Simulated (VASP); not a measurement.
# ScPt (Pm-3m) in VASP: notebook

ScPt is run at these levels: PBEsol; tasks: single point, relaxation of cell and atoms.

Everything below comes from runs of VASP 6.6.1. Logs are shortened: lines on timing, memory, paths and dates and some standing lists are left out, and cuts for length are marked.

**1. The cell of the first run**

It takes space group Pm-3m (No. 221, cubic). Conventional cell: a = 3.260 Å, b = 3.260 Å, c = 3.260 Å, α = 90.00°, β = 90.00°, γ = 90.00°. Sc (site symmetry m-3m) has 8 Pt at 2.82 Å and 6 Sc at 3.26 Å within 3.7 Å. Within 3.7 Å of Pt (site symmetry m-3m) lie 8 Sc at 2.82 Å and 6 Pt at 3.26 Å.

**2. Single point, PBEsol**

INCAR

```
PREC = Accurate ; ENCUT = 500
EDIFF = 1E-6 ; ISMEAR = 0
SIGMA = 0.1 ; LREAL = False
LASPH = True ; NELM = 120
ALGO = Normal ; ISIF = 2
LWAVE = False ; LCHARG = False
GGA = PS ; NBANDS = 18
GGA_COMPAT = False
```

KPOINTS

```
regular mesh
0
Gamma
  14 14 14
```

POSCAR

```
ScPt
1.0
    3.2600745808      0.0000000000      0.0000000000
    0.0000000000      3.2600745808      0.0000000000
    0.0000000000      0.0000000000      3.2600745808
Sc Pt
1 1
Direct
    0.5000000000      0.5000000000      0.5000000000
    0.0000000000      0.0000000000      0.0000000000
```

Potentials or basis: VASP PAW PBE potentials, release 64 (Sc_sv, Pt).

Launch:

```
> cat potpaw_PBE.64/Sc_sv/POTCAR potpaw_PBE.64/Pt/POTCAR > POTCAR
> mpirun -np 1 vasp_std > vasp.out
```

OUTCAR:

```text
PREC = Accurate
   ENCUT = 500
   EDIFF = 1E-6
   ISMEAR = 0
   LREAL = False
   LASPH = True
   NELM = 120
   ISIF = 2
   GGA = PS

 ion  position               nearest neighbor table
   1  0.500  0.500  0.500-   2 2.82   2 2.82   2 2.82   2 2.82   2 2.82   2 2.82   2 2.82   2 2.82

   2  0.000  0.000  0.000-   1 2.82   1 2.82   1 2.82   1 2.82   1 2.82   1 2.82   1 2.82   1 2.82

  LATTYP: Found a simple cubic cell.
 ALAT       =     3.2600745808

  Lattice vectors:

 A1 = (   3.2600745808,   0.0000000000,   0.0000000000)
 A2 = (   0.0000000000,   3.2600745808,   0.0000000000)
 A3 = (   0.0000000000,   0.0000000000,   3.2600745808)

Analysis of symmetry for initial positions (statically):
=====================================================================
 Subroutine PRICEL returns:
 Original cell was already a primitive cell.

 Routine SETGRP: Setting up the symmetry group for a
 simple cubic supercell.

 Subroutine GETGRP returns: Found 48 space group operations
 (whereof 48 operations were pure point group operations)
 out of a pool of 48 trial point group operations.

The static configuration has the point symmetry O_h .

Analysis of symmetry for dynamics (positions and initial velocities):
=====================================================================
 Subroutine PRICEL returns:
 Original cell was already a primitive cell.

 Routine SETGRP: Setting up the symmetry group for a
 simple cubic supercell.

 Subroutine GETGRP returns: Found 48 space group operations
 (whereof 48 operations were pure point group operations)
 out of a pool of 48 trial point group operations.

The dynamic configuration has the point symmetry O_h .

 Subroutine INISYM returns: Found 48 space group operations
 (whereof 48 operations are pure point group operations),
 and found     1 'primitive' translations

----------------------------------------------------------------------------------------

                                     Primitive cell

  volume of cell :      34.6484

  direct lattice vectors                    reciprocal lattice vectors
     3.260074581  0.000000000  0.000000000     0.306741449  0.000000000  0.000000000
     0.000000000  3.260074581  0.000000000     0.000000000  0.306741449  0.000000000
     0.000000000  0.000000000  3.260074581     0.000000000  0.000000000  0.306741449

  length of vectors
     3.260074581  3.260074581  3.260074581     0.306741449  0.306741449  0.306741449

  position of ions in fractional coordinates (direct lattice)
     0.500000000  0.500000000  0.500000000
     0.000000000  0.000000000  0.000000000

  ion indices of the primitive-cell ions
   primitive index   ion index
                 1           1
                 2           2

----------------------------------------------------------------------------------------

 KPOINTS: regular mesh

Automatic generation of k-mesh.
 Grid dimensions read from file:
 generate k-points for:   14   14   14

 Generating k-lattice:

  Cartesian coordinates                     Fractional coordinates (reciprocal lattice)
     0.021910103  0.000000000  0.000000000     0.071428571  0.000000000  0.000000000
     0.000000000  0.021910103  0.000000000     0.000000000  0.071428571  0.000000000
     0.000000000  0.000000000  0.021910103     0.000000000  0.000000000  0.071428571

  Length of vectors
     0.021910103  0.021910103  0.021910103

  Shift w.r.t. Gamma in fractional coordinates (k-lattice)
     0.000000000  0.000000000  0.000000000

 Subroutine IBZKPT returns following result:
 ===========================================

 Found    120 irreducible k-points:

 Following reciprocal coordinates:
            Coordinates               Weight
  0.000000  0.000000  0.000000      1.000000
  0.071429  0.000000  0.000000      6.000000
  0.142857  0.000000  0.000000      6.000000
  0.214286  0.000000  0.000000      6.000000
  0.285714  0.000000  0.000000      6.000000
  0.357143  0.000000  0.000000      6.000000
[... 16 lines left out ...]
  0.285714  0.214286  0.000000     24.000000
  0.357143  0.214286  0.000000     24.000000
 [... further k-points ...]
   k-points           NKPTS =    120   k-points in BZ     NKDIM =    120   number of bands    NBANDS=     18
   number of dos      NEDOS =    301   number of ions     NIONS =      2
   total plane-waves  NPLWV =  13824
   dimension x,y,z NGX =    24 NGY =   24 NGZ =   24
   dimension x,y,z NGXF=    48 NGYF=   48 NGZF=   48
   ions per type =               1   1
   NGX,Y,Z   is equivalent  to a cutoff of  12.24, 12.24, 12.24 a.u.
   NGXF,Y,Z  is equivalent  to a cutoff of  24.48, 24.48, 24.48 a.u.
 SYSTEM =  unknown system
   PREC   = accura    normal or accurate (medium, high low for compatibility)
   ISTART =      0    job   : 0-new  1-cont  2-samecut
   ICHARG =      2    charge: 1-file 2-atom 10-const
   ISPIN  =      1    spin polarized calculation?
   LNONCOLLINEAR =      F non collinear calculations
   LSORBIT =      F    spin-orbit coupling
   LASPH  =      T    aspherical Exc in radial PAW
   ENCUT  =  500.0 eV  36.75 Ry    6.06 a.u.   5.94  5.94  5.94*2*pi/ulx,y,z
   NELM   =    120;   NELMIN=  2; NELMDL= -5     # of ELM steps
   EDIFF  = 0.1E-05   stopping-criterion for ELM
   LREAL  =      F    real-space projection
   EDIFFG = 0.1E-04   stopping-criterion for IOM
   NSW    =      0    number of steps for IOM
   IBRION =     -1    ionic relax: 0-MD 1-quasi-New 2-CG
   NFREE  =      0    steps in history (QN), initial steepest desc. (CG)
   ISIF   =      2    stress and relaxation
   ISYM   =      2    0-nonsym 1-usesym 2-fastsym
   POTIM  = 0.5000    time-step for ionic-motion
   TEBEG  =    0.0;   TEEND  =   0.0 temperature during run
   PSTRESS=    0.0 pullay stress
   NELECT =      21.0000    total number of electrons
   NUPDOWN=      -1.0000    fix difference up-down
   EMIN   =  10.00;   EMAX   =-10.00  energy-range for DOS
   EFERMI =   0.00;   METHOD = LEGACY
   ISMEAR =     0;   SIGMA  =   0.10  broadening in eV -4-tet -1-fermi 0-gaus
   EFERMI_NEDOS =   21; number of points for ismear=-14 and -15
   IALGO  =     38    algorithm
   IMIX   =      4    mixing-type and parameters
     AMIX     =   0.40;   BMIX     =  1.00
     AMIX_MAG =   1.60;   BMIX_MAG =  1.00
  volume/ion in A,a.u.               =      17.32       116.91
  Fermi-wavevector in a.u.,A,eV,Ry     =   1.385438  2.618098 26.115541  1.919438
  Thomas-Fermi vector in A             =   2.509848
   LORBIT       =      0    0 simple, 1 ext, 2 COOP (PROOUT), +10 PAW based schemes
   GGA     = PS    functional components
   LHFCALC =     F    Hartree Fock is set to
   AEXX    =    0.0000 exact exchange contribution
   IVDW    =     0    specifies the selected vdW correction
   LEPSILON=     F    determine dielectric tensor
   LRPA    =     F    only Hartree local field effects (RPA)
 non-spin polarized calculation
 Gauss-broadening in eV      SIGMA  =   0.10
  energy-cutoff  :      500.00
  volume of cell :       34.65
 maximum number of plane-waves:       912
 NGX is ok and might be reduce to    24
   NGX = 11   NGY = 11   NGZ = 11

 number of electron      20.9999994 magnetization

 Free energy of the ion-electron system (eV)
  ---------------------------------------------------
  ext. energy  EPLUGINS =         0.00000000
  ---------------------------------------------------
  free energy    TOTEN  =       -15.97771420 eV

  energy without entropy =      -15.97247136  energy(sigma->0) =      -15.97509278

 E-fermi :   7.9782     XC(G=0): -12.1615

 val. band max:        7.9651459031   @ k =   0.4286   0.0000   0.0000
 cond. band min:       7.9979804627   @ k =   0.5000   0.0714   0.0000
 fundamental gap:      0.0328345596
 Fermi energy:         7.9782171497

 k-point     1 :       0.0000    0.0000    0.0000
  band No.  band energies     occupation
      1     -41.5652      2.00000
      2     -20.1853      2.00000
      3     -20.1853      2.00000
      4     -20.1853      2.00000
      5      -0.1896      2.00000
      6       2.7120      2.00000
[... 10 lines left out ...]
     17      15.3309      0.00000
     18      15.3309      0.00000

 k-point     2 :       0.0714    0.0000    0.0000
  band No.  band energies     occupation
      1     -41.5640      2.00000
      2     -20.1981      2.00000
      3     -20.1846      2.00000
      4     -20.1846      2.00000
      5      -0.0946      2.00000
      6       2.7464      2.00000
[... 10 lines left out ...]
     17      15.6552      0.00000
     18      15.6552      0.00000

 k-point     3 :       0.1429    0.0000    0.0000
  band No.  band energies     occupation
      1     -41.5607      2.00000
      2     -20.2339      2.00000
      3     -20.1829      2.00000
      4     -20.1829      2.00000
      5       0.1835      2.00000
      6       2.8459      2.00000
[... 10 lines left out ...]
     17      16.4716      0.00000
     18      16.4716      0.00000

 k-point     4 :       0.2143    0.0000    0.0000
  band No.  band energies     occupation
      1     -41.5558      2.00000
      2     -20.2853      2.00000
      3     -20.1803      2.00000
      4     -20.1803      2.00000
      5       0.6207      2.00000
      6       2.9999      2.00000
[... 375 lines left out ...]
      4     -20.1733      2.00000
      5       1.3013      2.00000
      6       3.2653      2.00000
[... 10 lines left out ...]
     17      15.3580      0.00000
     18      18.6799      0.00000

 k-point    23 :       0.2857    0.2143    0.0000
  band No.  band energies     occupation
      1     -41.5422      2.00000
      2     -20.3289      2.00000
      3     -20.2668      2.00000
      4     -20.1693      2.00000
      5       1.7252      2.00000
      6       3.3728      2.00000
[... 10 lines left out ...]
     17      15.8477      0.00000
     18      19.5181      0.00000

 k-point    24 :       0.3571    0.2143    0.0000
  band No.  band energies     occupation
      1     -41.5377      2.00000
      2     -20.3754      2.00000
      3     -20.2621      2.00000
      4     -20.1657      2.00000
      5       2.1318      2.00000
      6       3.4384      2.00000
[... 10 lines left out ...]
     17      16.5932      0.00000
     18      20.5149      0.00000

 [... further k-points ...]

------------------------ aborting loop because EDIFF is reached ----------------------------------------

  FORCE on cell =-STRESS in cart. coord.  units (eV):
  Direction    XX          YY          ZZ          XY          YZ          ZX
  --------------------------------------------------------------------------------------
  -------------------------------------------------------------------------------------
  Total        0.0312545      0.0312545      0.0312545     -0.0000000     -0.0000000     -0.0000000
  in kB        1.4452438      1.4452438      1.4452438     -0.0000000     -0.0000000     -0.0000000
  external PRESSURE =       1.4452438 kB  Pullay stress =       0.0000000 kB

 VOLUME and BASIS-vectors are now :
 -----------------------------------------------------------------------------
  energy-cutoff  :      500.00
  volume of cell :       34.65
      direct lattice vectors                 reciprocal lattice vectors
     3.260074581  0.000000000  0.000000000     0.306741449  0.000000000  0.000000000
     0.000000000  3.260074581  0.000000000     0.000000000  0.306741449  0.000000000
     0.000000000  0.000000000  3.260074581     0.000000000  0.000000000  0.306741449

 POSITION                                       TOTAL-FORCE (eV/Angst)
 -----------------------------------------------------------------------------------
      1.63004      1.63004      1.63004         0.000000      0.000000      0.000000
      0.00000      0.00000      0.00000         0.000000      0.000000      0.000000
 -----------------------------------------------------------------------------------
    total drift:                                0.000000      0.000000     -0.000000

  FREE ENERGIE OF THE ION-ELECTRON SYSTEM (eV)
  ---------------------------------------------------
  free  energy   TOTEN  =       -15.9777142034 eV

  energy  without entropy=      -15.9724713572  energy(sigma->0) =      -15.97509278
```

Wall time 29 s (1 thread of Intel Xeon 8481C, shared host); peak memory 0.19 GiB.

What came out:

```yaml
Free_energy: -15.9777 eV
Pressure: 0.1 GPa
Band_gap_on_the_k_mesh: zero (an odd number of electrons rules out a gap without spin polarisation)
```

Levels at points of the mesh, in eV from the Fermi level:
| k point | band 6 | band 7 | band 8 | band 9 | band 10 | band 11 | band 12 | band 13 | band 14 | band 15 |
| --- | --- | --- | --- | --- | --- | --- | --- | --- | --- | --- |
| (0.00, 0.00, 0.00) | -5.27 | -5.27 | -2.83 | -2.83 | -2.83 | 1.51 | 1.51 | 3.56 | 3.56 | 3.56 |
| (0.50, 0.00, 0.00) | -4.40 | -3.36 | -3.22 | -3.22 | -2.42 | -0.87 | -0.10 | 1.23 | 1.23 | 2.78 |
| (0.50, 0.50, 0.00) | -5.35 | -3.90 | -3.90 | -1.57 | -0.78 | 0.30 | 0.30 | 2.03 | 3.62 | 3.62 |
| (0.50, 0.50, 0.50) | -4.34 | -4.34 | -1.51 | -1.51 | -1.41 | -1.41 | -1.41 | 3.13 | 3.79 | 3.79 |

Caveat: the PAW data sets were made with another functional, which shifts forces and pressure a little; spin-orbit coupling is left out, which moves the levels of the heavy elements.

**3. Relaxation of cell and atoms, PBEsol**

This run uses another cell than the first one, of 18.02 Å³/atom.

INCAR

```
SYSTEM = ScPt
PREC     = Accurate       ! precision mode
ENCUT    = 500            ! plane-wave cutoff, eV
EDIFF    = 1E-7           ! SCF threshold, eV
ISMEAR   = 0              ! smearing method
SIGMA    = 0.1            ! smearing width, eV
LREAL    = .False.        ! projectors in reciprocal space
LASPH    = .True.         ! aspherical terms in the spheres
NELM     = 120            ! most SCF steps
ALGO     = Normal         ! electronic algorithm
ISIF     = 3              ! what is computed and relaxed
LWAVE    = .False.        ! write WAVECAR
LCHARG   = .False.        ! write CHGCAR
GGA      = PS             ! functional
IBRION   = 2              ! ionic algorithm
NSW      = 70             ! ionic steps
EDIFFG   = -0.005         ! ionic threshold
GGA_COMPAT= .False.      
NELMIN   = 4
```

KPOINTS

```
Automatic mesh
0
Gamma
  14 14 14
  0 0 0
```

POSCAR

```
ScPt
1.0
    3.3034131897      0.0000000000      0.0000000000
    0.0000000000      3.3034131897      0.0000000000
    0.0000000000      0.0000000000      3.3034131897
Sc Pt
1 1
Direct
    0.5000000000      0.5000000000      0.5000000000
    0.0000000000      0.0000000000      0.0000000000
```

Potentials or basis: VASP PAW PBE potentials, release 64 (Sc_sv, Pt).

Launch:

```
> cat potpaw_PBE.64/Sc_sv/POTCAR potpaw_PBE.64/Pt/POTCAR > POTCAR
> mpirun -np 1 vasp_std > vasp.out
```

OUTCAR:

```text
SYSTEM = ScPt
   PREC = Accurate
   ENCUT = 500
   EDIFF = 1E-7
   ISMEAR = 0
   LREAL = .False.
   LASPH = .True.
   NELM = 120
   ISIF = 3
   GGA = PS
   IBRION = 2
   NSW = 70
   EDIFFG = -0.005
   NELMIN = 4

 ion  position               nearest neighbor table
   1  0.500  0.500  0.500-   2 2.86   2 2.86   2 2.86   2 2.86   2 2.86   2 2.86   2 2.86   2 2.86

   2  0.000  0.000  0.000-   1 2.86   1 2.86   1 2.86   1 2.86   1 2.86   1 2.86   1 2.86   1 2.86

  LATTYP: Found a simple cubic cell.
 ALAT       =     3.3034131897

  Lattice vectors:

 A1 = (   3.3034131897,   0.0000000000,   0.0000000000)
 A2 = (   0.0000000000,   3.3034131897,   0.0000000000)
 A3 = (   0.0000000000,   0.0000000000,   3.3034131897)

Analysis of symmetry for initial positions (statically):
[... 379 lines left out ...]
      7       2.7076      2.00000
      8       5.1400      2.00000
      9       5.1400      2.00000
     10       5.1400      2.00000
     11       9.4757      0.00000
     12       9.4757      0.00000
     13      11.5195      0.00000
     14      11.5195      0.00000
[... 377 lines left out ...]
      1     -41.5513      2.00000
      2     -20.3883      2.00000
      3     -20.2753      2.00000
      4     -20.1793      2.00000
      5       2.1251      2.00000
      6       3.4324      2.00000
      7       4.0843      2.00000
      8       4.5205      2.00000
      9       4.9685      2.00000
     10       4.9960      2.00000
     11       8.2541      0.00005
     12       8.9114      0.00000
     13       9.5335      0.00000
     14      10.0627      0.00000

 [... further k-points ...]

------------------------ aborting loop because EDIFF is reached ----------------------------------------

  FORCE on cell =-STRESS in cart. coord.  units (eV):
  Direction    XX          YY          ZZ          XY          YZ          ZX
  --------------------------------------------------------------------------------------
  -------------------------------------------------------------------------------------
  Total        0.0009341      0.0009341      0.0009341      0.0000000      0.0000000      0.0000000
  in kB        0.0431565      0.0431565      0.0431565      0.0000000      0.0000000      0.0000000
  external PRESSURE =       0.0431565 kB  Pullay stress =       0.0000000 kB
[... 17 lines left out ...]
  FREE ENERGIE OF THE ION-ELECTRON SYSTEM (eV)
  ---------------------------------------------------
  free  energy   TOTEN  =       -15.9787132128 eV

  energy  without entropy=      -15.9734709879  energy(sigma->0) =      -15.97609210

 reached required accuracy - stopping structural energy minimisation
```

OSZICAR:

```text
N       E                     dE             d eps       ncg     rms          rms(c)
DAV:   1     0.215537529616E+03    0.21554E+03   -0.10392E+04  3448   0.149E+03
DAV:   2     0.155898273511E+01   -0.21398E+03   -0.21036E+03  3492   0.447E+02
DAV:   3    -0.171717209285E+02   -0.18731E+02   -0.17736E+02  5552   0.118E+02
DAV:   4    -0.174329528079E+02   -0.26123E+00   -0.26102E+00  4096   0.156E+01
[... 52 lines left out ...]
DAV:   2    -0.159787174572E+02    0.26483E-04   -0.13853E-04  3456   0.103E-01    0.156E-02
DAV:   3    -0.159787134681E+02    0.39891E-05   -0.24859E-05  5206   0.731E-02    0.584E-03
DAV:   4    -0.159787129187E+02    0.54936E-06   -0.32705E-06  3906   0.160E-02    0.345E-03
DAV:   5    -0.159787131924E+02   -0.27370E-06   -0.22396E-07  2932   0.465E-03    0.362E-04
DAV:   6    -0.159787132128E+02   -0.20334E-07   -0.18115E-08  1698   0.219E-03
   6 F= -.15978713E+02 E0= -.15976092E+02  d E =-.160835E-05
```

CONTCAR:

```text
ScPt
   1.00000000000000
     3.2610602253255982   -0.0000000000000000    0.0000000000000000
     0.0000000000000000    3.2610602253255982   -0.0000000000000000
    -0.0000000000000000   -0.0000000000000000    3.2610602253255982
  Sc              Pt
     1     1
Direct
     0.5000000000000000    0.5000000000000000    0.5000000000000000
     0.0000000000000000    0.0000000000000000    1.0000000000000000

  0.00000000E+00  0.00000000E+00  0.00000000E+00
  0.00000000E+00  0.00000000E+00  0.00000000E+00
```

Run time: 1.7 min. Hardware: 1 thread of Intel Xeon 8481C, shared host; peak memory 0.2 GiB.

Results:

* Free energy: -15.9787 eV
* Relaxed volume: 17.34 Å³/atom
* Relaxed cell: a = 3.261 Å, b = 3.261 Å, c = 3.261 Å, α = 90.00°, β = 90.00°, γ = 90.00°
* Space group after relaxing (to 0.1 Å): Pm-3m (No. 221)
* Energy gained by relaxing: 12.0 meV/atom
* Ionic steps: 6
* Pressure after relaxing: 0.0 GPa
* Band gap on the k mesh: zero (an odd number of electrons rules out a gap without spin polarisation)

Step by step:
```tsv
step	energy change (eV)	largest force (eV/Å)	pressure (GPa)	volume (Å³)
1	0.0000	0.0000	-5.42	36.05
2	0.0206	0.0000	8.69	32.96
3	-0.0240	0.0000	-0.07	34.70
4	-0.0240	0.0000	0.05	34.67
5	-0.0240	0.0000	-0.05	34.69
6	-0.0240	0.0000	0.00	34.68
```

Final structure:
```xyz
2
Lattice="3.2611 0.0000 0.0000 0.0000 3.2611 0.0000 0.0000 0.0000 3.2611" Properties=species:S:1:pos:R:3 pbc="T T T"
Sc    1.6305    1.6305    1.6305
Pt    0.0000    0.0000    3.2611
```

Levels at points of the mesh, in eV from the Fermi level:
```
           k point  band 7  band 8  band 9  band 10  band 11  band 12  band 13  band 14
(0.00, 0.00, 0.00)   -5.26   -2.83   -2.83    -2.83     1.51     1.51     3.55     3.55
(0.50, 0.00, 0.00)   -3.36   -3.22   -3.22    -2.42    -0.87    -0.10     1.23     1.23
(0.50, 0.50, 0.00)   -3.89   -3.89   -1.57    -0.78     0.30     0.30     2.02     3.61
(0.50, 0.50, 0.50)   -4.33   -1.51   -1.51    -1.41    -1.41    -1.41     3.13     3.78
```

Caveat: the PAW data sets were made with another functional, which shifts forces and pressure a little; spin-orbit coupling is left out, which moves the levels of the heavy elements.

The gap in the log of VASP goes by the Fermi energy; the results here count the filled bands.